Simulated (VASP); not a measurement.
# ScHg (Pm-3m) in VASP: single point with r2SCAN+D3(BJ)

Aim: the single point of ScHg with r2SCAN+D3(BJ).

Everything below comes from runs of VASP 6.6.1. Logs are shortened: lines on timing, memory, paths and dates and some standing lists are left out, and cuts for length are marked.

### 1 The cell of the first run

It takes space group Pm-3m (No. 221, cubic). The conventional cell has a = 3.480 Å, b = 3.480 Å, c = 3.480 Å, α = 90.00°, β = 90.00°, γ = 90.00°. Sc (site symmetry m-3m) has 8 Hg at 3.01 Å and 6 Sc at 3.48 Å within 4.0 Å. Hg (site symmetry m-3m) has 8 Sc at 3.01 Å and 6 Hg at 3.48 Å within 4.0 Å.

### 2 Single point, r2SCAN+D3(BJ)

Contents of POSCAR:

```
ScHg
1.0
    3.4800000000      0.0000000000      0.0000000000
    0.0000000000      3.4800000000      0.0000000000
    0.0000000000      0.0000000000      3.4800000000
Sc Hg
1 1
Direct
    0.5000000000      0.5000000000      0.5000000000
    0.0000000000      0.0000000000      0.0000000000
```

Contents of INCAR.step1:

```
SYSTEM = ScHg
ALGO = Normal
EDIFF = 1E-5
ENCUT = 550
GGA = PE
GGA_COMPAT = .FALSE.
ISMEAR = -1
LASPH = .TRUE.
LCHARG = .FALSE.
LREAL = .FALSE.
LWAVE = .TRUE.
NBANDS = 18
NELM = 120
PREC = Accurate
SIGMA = 0.2
```

Contents of INCAR.step2:

```
SYSTEM = ScHg
ALGO = Normal
EDIFF = 1E-6
ENCUT = 550
GGA_COMPAT = .FALSE.
ISIF = 2
ISMEAR = -1
ISTART = 1
IVDW = 12
LASPH = .TRUE.
LCHARG = .TRUE.
LELF = .TRUE.
LMIXTAU = .TRUE.
LREAL = .FALSE.
LVHAR = .TRUE.
LWAVE = .FALSE.
METAGGA = R2SCAN
NBANDS = 18
NELM = 120
PREC = Accurate
SIGMA = 0.2
VDW_A1 = 0.49484001
VDW_A2 = 5.73083694
VDW_S6 = 1.0
VDW_S8 = 0.78981345
```

Contents of KPOINTS:

```
k-points
0
G
  3 3 3
  0 0 0
```

Potentials or basis: VASP PAW PBE potentials, release 64 (Sc_sv, Hg).

Command:

```bash
$ cat potpaw_PBE.64/Sc_sv/POTCAR potpaw_PBE.64/Hg/POTCAR > POTCAR
$ cp INCAR.step1 INCAR
$ mpirun -np 1 vasp_std > vasp.out
$ cp INCAR.step2 INCAR
$ mpirun -np 1 vasp_std > vasp.out
```

OUTCAR:

```text
SYSTEM = ScHg
   EDIFF = 1E-6
   ENCUT = 550
   ISIF = 2
   ISMEAR = -1
   ISTART = 1
   IVDW = 12
   LASPH = .TRUE.
   LREAL = .FALSE.
   METAGGA = R2SCAN
   NELM = 120
   PREC = Accurate
 IVDW          = 12

 ion  position               nearest neighbor table
   1  0.500  0.500  0.500-   2 3.01   2 3.01   2 3.01   2 3.01   2 3.01   2 3.01   2 3.01   2 3.01

   2  0.000  0.000  0.000-   1 3.01   1 3.01   1 3.01   1 3.01   1 3.01   1 3.01   1 3.01   1 3.01

  LATTYP: Found a simple cubic cell.
 ALAT       =     3.4800000000

  Lattice vectors:

 A1 = (   3.4800000000,   0.0000000000,   0.0000000000)
 A2 = (   0.0000000000,   3.4800000000,   0.0000000000)
 A3 = (   0.0000000000,   0.0000000000,   3.4800000000)

Analysis of symmetry for initial positions (statically):
=====================================================================
 Subroutine PRICEL returns:
 Original cell was already a primitive cell.

 Routine SETGRP: Setting up the symmetry group for a
 simple cubic supercell.

 Subroutine GETGRP returns: Found 48 space group operations
 (whereof 48 operations were pure point group operations)
 out of a pool of 48 trial point group operations.

The static configuration has the point symmetry O_h .

Analysis of symmetry for dynamics (positions and initial velocities):
=====================================================================
 Subroutine PRICEL returns:
 Original cell was already a primitive cell.

 Routine SETGRP: Setting up the symmetry group for a
 simple cubic supercell.

 Subroutine GETGRP returns: Found 48 space group operations
 (whereof 48 operations were pure point group operations)
 out of a pool of 48 trial point group operations.

The dynamic configuration has the point symmetry O_h .

 Subroutine INISYM returns: Found 48 space group operations
 (whereof 48 operations are pure point group operations),
 and found     1 'primitive' translations

----------------------------------------------------------------------------------------

                                     Primitive cell

  volume of cell :      42.1442

  direct lattice vectors                    reciprocal lattice vectors
[... 59 lines left out ...]
   ICHARG =      0    charge: 1-file 2-atom 10-const
   ISPIN  =      1    spin polarized calculation?
   LNONCOLLINEAR =      F non collinear calculations
   LSORBIT =      F    spin-orbit coupling
   LASPH  =      T    aspherical Exc in radial PAW
   ENCUT  =  550.0 eV  40.42 Ry    6.36 a.u.   6.65  6.65  6.65*2*pi/ulx,y,z
   NELM   =    120;   NELMIN=  2; NELMDL=  0     # of ELM steps
   EDIFF  = 0.1E-05   stopping-criterion for ELM
   LREAL  =      F    real-space projection
   EDIFFG = 0.1E-04   stopping-criterion for IOM
   NSW    =      0    number of steps for IOM
   IBRION =     -1    ionic relax: 0-MD 1-quasi-New 2-CG
   NFREE  =      0    steps in history (QN), initial steepest desc. (CG)
   ISIF   =      2    stress and relaxation
   ISYM   =      2    0-nonsym 1-usesym 2-fastsym
   POTIM  = 0.5000    time-step for ionic-motion
   TEBEG  =    0.0;   TEEND  =   0.0 temperature during run
   PSTRESS=    0.0 pullay stress
   NELECT =      23.0000    total number of electrons
   NUPDOWN=      -1.0000    fix difference up-down
   EMIN   =  10.00;   EMAX   =-10.00  energy-range for DOS
   EFERMI =   0.00;   METHOD = LEGACY
   ISMEAR =    -1;   SIGMA  =   0.20  broadening in eV -4-tet -1-fermi 0-gaus
   EFERMI_NEDOS =   21; number of points for ismear=-14 and -15
   IALGO  =     38    algorithm
   IMIX   =      4    mixing-type and parameters
     AMIX     =   0.40;   BMIX     =  1.00
     AMIX_MAG =   1.60;   BMIX_MAG =  1.00
  volume/ion in A,a.u.               =      21.07       142.20
  Fermi-wavevector in a.u.,A,eV,Ry     =   1.337842  2.528155 24.352000  1.789822
  Thomas-Fermi vector in A             =   2.466359
   LORBIT       =      0    0 simple, 1 ext, 2 COOP (PROOUT), +10 PAW based schemes
   METAGGA = R2SCAN    functional components
   LHFCALC =     F    Hartree Fock is set to
   AEXX    =    0.0000 exact exchange contribution
   IVDW    =    12    specifies the selected vdW correction
   LEPSILON=     F    determine dielectric tensor
   LRPA    =     F    only Hartree local field effects (RPA)
 non-spin polarized calculation
  energy-cutoff  :      550.00
  volume of cell :       42.14
 maximum number of plane-waves:      1242
 NGX is ok and might be reduce to    28
   NGX = 13   NGY = 13   NGZ = 13

 number of electron      22.9999996 magnetization

 Free energy of the ion-electron system (eV)
  ---------------------------------------------------
  ext. energy  EPLUGINS =         0.00000000
  ---------------------------------------------------
  free energy    TOTEN  =       -61.64120080 eV

  energy without entropy =      -61.42067891  energy(sigma->0) =      -61.53093985

 E-fermi :   4.1786     XC(G=0): -11.8732

 val. band max:        4.0391111955   @ k =   0.3333   0.3333   0.0000
 cond. band min:       4.8969038173   @ k =   0.3333   0.0000   0.0000
 fundamental gap:      0.8577926218
 Fermi energy:         4.1786208476

 k-point     1 :       0.0000    0.0000    0.0000
  band No.  band energies     occupation
      1     -47.6144      2.00000
      2     -25.2204      2.00000
      3     -25.2204      2.00000
      4     -25.2204      2.00000
      5      -4.5181      2.00000
      6      -3.8622      2.00000
[... 61 lines left out ...]
      5      -3.5868      2.00000
      6      -3.4635      2.00000
[... 10 lines left out ...]
     17      10.1019      0.00000
     18      10.1019      0.00000

------------------------ aborting loop because EDIFF is reached ----------------------------------------

 Edisp (eV)   -0.44850

 E8    (eV) :    -0.1687

  FORCE on cell =-STRESS in cart. coord.  units (eV):
  Direction    XX          YY          ZZ          XY          YZ          ZX
  --------------------------------------------------------------------------------------
  -------------------------------------------------------------------------------------
  Total       0.21962     0.21962     0.21962    -0.00000     0.00000    -0.00000
  in kB       8.34936     8.34936     8.34936    -0.00000     0.00000    -0.00000
  external pressure =        8.35 kB  Pullay stress =        0.00 kB

 VOLUME and BASIS-vectors are now :
 -----------------------------------------------------------------------------
  energy-cutoff  :      550.00
  volume of cell :       42.14
      direct lattice vectors                 reciprocal lattice vectors
     3.480000000  0.000000000  0.000000000     0.287356322  0.000000000  0.000000000
     0.000000000  3.480000000  0.000000000     0.000000000  0.287356322  0.000000000
     0.000000000  0.000000000  3.480000000     0.000000000  0.000000000  0.287356322

 POSITION                                       TOTAL-FORCE (eV/Angst)
 -----------------------------------------------------------------------------------
      1.74000      1.74000      1.74000         0.000000      0.000000      0.000000
      0.00000      0.00000      0.00000         0.000000      0.000000      0.000000
 -----------------------------------------------------------------------------------
    total drift:                                0.000000      0.000000      0.000000

  FREE ENERGIE OF THE ION-ELECTRON SYSTEM (eV)
  ---------------------------------------------------
  free  energy   TOTEN  =       -62.0897033028 eV

  energy  without entropy=      -61.8691814116  energy(sigma->0) =      -61.97944236
```

OUTCAR.step1:

```text
SYSTEM = ScHg
   EDIFF = 1E-5
   ENCUT = 550
   GGA = PE
   ISMEAR = -1
   LASPH = .TRUE.
   LREAL = .FALSE.
[... 282 lines left out ...]
      1.74000      1.74000      1.74000         0.000000      0.000000      0.000000
      0.00000      0.00000      0.00000         0.000000      0.000000      0.000000
 -----------------------------------------------------------------------------------
    total drift:                                0.000000      0.000000      0.000000

  FREE ENERGIE OF THE ION-ELECTRON SYSTEM (eV)
  ---------------------------------------------------
  free  energy   TOTEN  =        -7.2299828119 eV

  energy  without entropy=       -6.9875275220  energy(sigma->0) =       -7.10875517
```

It took 23 s on 1 thread of Intel Xeon 8481C, shared host; peak memory 0.17 GiB.

What came out:

| Quantity | Value |
| --- | --- |
| Free energy | -62.0897 eV |
| Pressure | 0.8 GPa |
| Band gap on the k mesh | zero (an odd number of electrons rules out a gap without spin polarisation) |
| Dispersion energy per atom | -0.224 eV |

Caveat: the k points lie up to 0.60 Å⁻¹ apart, too coarse for converged energies and pressures of a metal; the PAW data sets were made with another functional, which shifts forces and pressure a little; spin-orbit coupling is left out, which moves the levels of the heavy elements.

The gap in the log of VASP goes by the Fermi energy; the results here count the filled bands.